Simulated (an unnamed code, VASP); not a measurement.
# Cross-check of TaSeS between VASP and the unnamed code, part 2 of 2

One calculation is typed for both programs; each brings its own data sets. How far apart do they land? Of the first pair: The structure shown is the start of the unnamed-code relaxation below; VASP solves that cell, so the two are compared at the walk's first step.

VASP 6.6.1 and the unnamed code.

So far: Starting point; the unnamed code: relaxation, RPBE; VASP: single point, RPBE, start cell, pair 1.

### 3. VASP: single point, RPBE, start cell, pair 1 (continued)

Level of this step: RPBE; plane waves and PAW (Ta_pv, Se, S) (VASP).

Numbers of over 12 decimals in the logs are rounded to 6 here.

Parts of OUTCAR (step 3):

```text
ion  position               nearest neighbor table
   1  0.000  0.000  0.313-   3 2.53   3 2.53   3 2.53   2 2.66   2 2.66   2 2.66
   2  0.333  0.333  0.371-   1 2.66   1 2.66   1 2.66
   3  0.333  0.333  0.263-   1 2.53   1 2.53   1 2.53

  LATTYP: Found a hexagonal cell.
 ALAT       =     3.4838570400
 C/A-ratio  =     8.7108083517

 Subroutine GETGRP returns: Found  6 space group operations
 (whereof  6 operations were pure point group operations)

The static configuration has the point symmetry C_3v.

 Found      8 irreducible k-points:

   k-points           NKPTS =      8   k-points in BZ     NKDIM =      8   number of bands    NBANDS=     17

   dimension x,y,z NGX =    24 NGY =   24 NGZ =  200
   dimension x,y,z NGXF=    48 NGYF=   48 NGZF=  400

   ENCUT  =  400.0 eV  29.40 Ry    5.42 a.u.   5.68  5.68 49.49*2*pi/ulx,y,z

   NELECT =      23.0000    total number of electrons

 k-points in reciprocal lattice and weights: Automatic mesh
   0.00000000  0.00000000  0.00000000       0.020
   0.14285714  0.00000000  0.00000000       0.122
   0.28571429  0.00000000  0.00000000       0.122
   0.42857143  0.00000000  0.00000000       0.122
   0.28571429  0.14285714  0.00000000       0.122
   0.42857143  0.14285714  0.00000000       0.245
  -0.42857143  0.14285714  0.00000000       0.122
  -0.42857143  0.28571429  0.00000000       0.122

 dipolmoment           0.000000      0.000000     -0.016424 electrons x Angstroem

 average (electrostatic) potential at core
       1 -47.0509       2 -61.5087       3 -94.9528

 E-fermi :  -3.5493

 k-point     1 :       0.0000    0.0000    0.0000
  band No.  band energies     occupation
    ...
      7      -5.9903      2.00000
      8      -5.9903      2.00000
      9      -5.1140      2.00000
     10      -4.5577      2.00000
     11      -4.5577      2.00000
     12      -2.6475      0.00000
     13      -0.6132      0.00000
     14      -0.6132      0.00000
     15      -0.5208      0.00000
     16      -0.5208      0.00000
    ...

 k-point     2 :       0.1429    0.0000    0.0000
  band No.  band energies     occupation
    ...
      7      -6.6915      2.00000
      8      -5.8960      2.00000
      9      -5.6154      2.00000
     10      -4.8228      2.00000
     11      -4.6638      2.00000
     12      -2.9631      0.00002
     13      -0.9571      0.00000
     14      -0.6961      0.00000
     15      -0.6024      0.00000
     16      -0.1455      0.00000
    ...

 k-point     3 :       0.2857    0.0000    0.0000
  band No.  band energies     occupation
    ...
      8      -6.7517      2.00000
      9      -6.0129      2.00000
     10      -4.9329      2.00000
     11      -4.9086      2.00000
     12      -3.7208      1.93722
     13      -0.8541      0.00000
     14      -0.8328      0.00000
     15      -0.1083      0.00000
     16       0.6155      0.00000
     17       2.3391      0.00000

  Total       -1.7600740     -1.7600744     -1.5027286      0.0000003      0.0000000      0.0000000
  in kB       -8.8403895     -8.8403915     -7.5478111      0.0000015      0.0000000      0.0000000
  external PRESSURE =      -8.4095307 kB  Pullay stress =       0.0000000 kB

  energy-cutoff  :      400.00
  volume of cell :      318.98
      direct lattice vectors                 reciprocal lattice vectors
     3.483857000  0.000000000  0.000000000     0.287038188 -0.165721509  0.000000000
     1.741928000  3.017109000  0.000000000     0.000000000  0.331443113  0.000000000
     0.000000000  0.000000000 30.347211000     0.000000000  0.000000000  0.032951957

 POSITION                                       TOTAL-FORCE (eV/Angst)
 -----------------------------------------------------------------------------------
      0.00000      0.00000      9.50736        -0.000000     -0.000000     -0.081783
      1.74193      1.00570     11.25119        -0.000000     -0.000000     -0.413315
      1.74193      1.00570      7.97759         0.000000      0.000000      0.495098
 -----------------------------------------------------------------------------------
    total drift:                                0.000290     -0.000001     -0.000153

  FREE ENERGIE OF THE ION-ELECTRON SYSTEM (eV)
  ---------------------------------------------------
  free  energy   TOTEN  =       -21.1290825916 eV

  energy  without entropy=      -21.1089531923  energy(sigma->0) =      -21.11901789

 vacuum level on the upper side and lower side of the slab         1.823         2.106

 total charge
# of ion       s       p       d       tot
------------------------------------------
    1        0.283   6.166   2.201   8.650
    2        1.470   2.342   0.044   3.856
    3        1.351   2.365   0.000   3.716
--------------------------------------------------
tot          3.104  10.873   2.245  16.222

[... 3 further parts left out ...]
```

### 4. Comparison

Known differences besides the potentials themselves: the unnamed code cuts the interaction across the vacuum, VASP repeats the sheet with a dipole correction (LDIPOL); the data sets hold 35 valence electrons in the unnamed code (on its default PAW (the set named soft_2) files) and 23 in VASP; the cutoff is 420 eV in the unnamed code and 400 eV in VASP; the unnamed code makes its cores anew for this functional, VASP keeps those of its PBE data sets. Total energies have different zeros and are not compared.

Forces (eV/Å; atoms numbered as in POSCAR):

```tsv
atom	unnamed code x, y, z	VASP x, y, z
Ta1	0.000, 0.000, -0.064	0.000, 0.000, -0.082
Se2	0.000, 0.000, -0.433	0.000, 0.000, -0.413
S3	0.000, 0.000, 0.496	0.000, 0.000, 0.495
```

The forces differ by 8.8 meV/Å r.m.s., which is 4.0 % of the r.m.s. force of 0.217 eV/Å (both taken over all components). Where the cell holds vacuum, a pressure given here is an average over it and none of the material.

### 5. The unnamed code: relaxation, RPBE

This run makes the geometry at which the two programs are then compared.

The structure compared here is the end of the unnamed-code relaxation.

This is the run of step 2 again, met here at its other cell.

### 6. VASP: single point, RPBE, relaxed cell, pair 2

The same cell, functional, mesh and smearing now go to VASP, with its own data sets.

INCAR

```
SYSTEM = TaSeS
PREC = Accurate
ENCUT = 400
EDIFF = 1E-06
NELM = 120
ISMEAR = -1
SIGMA = 0.05
LREAL = .FALSE.
ALGO = Normal
GGA = RP
NBANDS = 17
LASPH = .TRUE.
LORBIT = 11
LWAVE = .FALSE.
LCHARG = .FALSE.
ISIF = 2
LDIPOL = .TRUE.
IDIPOL = 3
DIPOL = 0.5 0.5 0.316
LVHAR = .TRUE.
GGA_COMPAT = .FALSE.
NELMDL = -8
```

POSCAR

```
TaSeS
1.0
    3.4318130208      0.0000000000      0.0000000000
    1.7159065104      2.9720372571      0.0000000000
    0.0000000000      0.0000000000     30.3472111521
Ta Se S
1 1 1
Direct
    0.0000000000      0.0000000000      0.3132319972
    0.3333333333      0.3333333333      0.3702360923
    0.3333333333      0.3333333333      0.2634441391
```

KPOINTS

```
Automatic mesh
0
Gamma
7 7 1
0 0 0
```

Potentials, in the order of the species: Ta_pv, Se and S (PBE family, release 64).

Launch:

```bash
$ mpirun -np 1 vasp_std
```

Log:

```text
[banner, memory and clock lines left out]
running    1 mpi-ranks, on    1 nodes
[...]
[... a notice as in an earlier step ...]

 LDA part: xc-table for (Slater+PW92), standard interpolation
 POSCAR, INCAR and KPOINTS ok, starting setup
[...]
entering main loop
       N       E                     dE             d eps       ncg     rms          rms(c)
DAV:   1     0.122218900823E+03    0.12222E+03   -0.88126E+03   360   0.777E+02
DAV:   2    -0.840068993132E+01   -0.13062E+03   -0.12775E+03   364   0.177E+02
DAV:   3    -0.223966998764E+02   -0.13996E+02   -0.13933E+02   405   0.580E+01
DAV:   4    -0.225843913925E+02   -0.18769E+00   -0.18727E+00   374   0.832E+00
[...]
DAV:  25    -0.211623811399E+02   -0.18817E-05   -0.27986E-08   237   0.549E-04    0.228E-04
DAV:  26    -0.211623826905E+02   -0.15507E-05   -0.30987E-08   236   0.477E-04    0.136E-04
DAV:  27    -0.211623834233E+02   -0.73282E-06   -0.99712E-09   198   0.288E-04
   1 F= -.21162383E+02 E0= -.21153045E+02  d E =-.186777E-01
```

Parts of OUTCAR (step 6):

```text
  Total        0.0197796      0.0197796      0.0578402     -0.0000000     -0.0000000      0.0000000
  in kB        0.1023838      0.1023838      0.2993943     -0.0000000     -0.0000000      0.0000000
  external PRESSURE =       0.1680540 kB  Pullay stress =       0.0000000 kB

 POSITION                                       TOTAL-FORCE (eV/Angst)
 -----------------------------------------------------------------------------------
      0.00000      0.00000      9.50572         0.000000      0.000000     -0.020845
      1.71591      0.99068     11.23563        -0.000000     -0.000000      0.035480
      1.71591      0.99068      7.99479         0.000000      0.000000     -0.014635
 -----------------------------------------------------------------------------------
    total drift:                                0.000000      0.000000      0.000122

  FREE ENERGIE OF THE ION-ELECTRON SYSTEM (eV)
  ---------------------------------------------------
  free  energy   TOTEN  =       -21.1623834233 eV

  energy  without entropy=      -21.1437056909  energy(sigma->0) =      -21.15304456

[... 1 part as in an earlier step ...]

[... 2 further parts left out ...]
[key lines of the parts left out:]
E-fermi :  -3.4819
```

### 7. Comparison

What differs besides the data sets and the points named for the pairs above, as far as they apply: the data sets hold 35 valence electrons in the unnamed code (on its default PAW (the set named soft_2) files) and 23 in VASP. Total energies have different zeros and are not compared.

The largest component of a force difference here is 24 meV/Å. Where the cell holds vacuum, a pressure given here is an average over it and none of the material.

### 8. Outcome

| Item | Value |
| --- | --- |
| r.m.s. force difference (single point, RPBE, start cell, pair 1) | 4.0 % of the r.m.s. force |
| r.m.s. force difference (single point, RPBE, relaxed cell, pair 2) | 11 meV/Å |

In words: The r.m.s. force difference is 4.0 % of the r.m.s. force (single point, RPBE, start cell, pair 1), beyond the 3 % picked in this series as the mark of a large difference. The data sets hold unlike numbers of valence electrons (35 in the unnamed code and 23 in VASP), so part of the differences may come from the potentials. How closely two codes agree says nothing of how well the functional describes the real material.

[Lines on the potential files, build, host, timing and source positions are cut from VASP's logs without a mark.]

[Logs are printed without paths, hosts, clocks, repeated set-up lines and the standing remarks that a program may print on its own settings, such as how far it seeks lower states.]

[Hosts, paths, dates, database ids (printed as entryN), source tags and the programs' standing remarks are cut or masked in the printed files.]

[VASP runs that did not converge can be left out without a line of their own.]
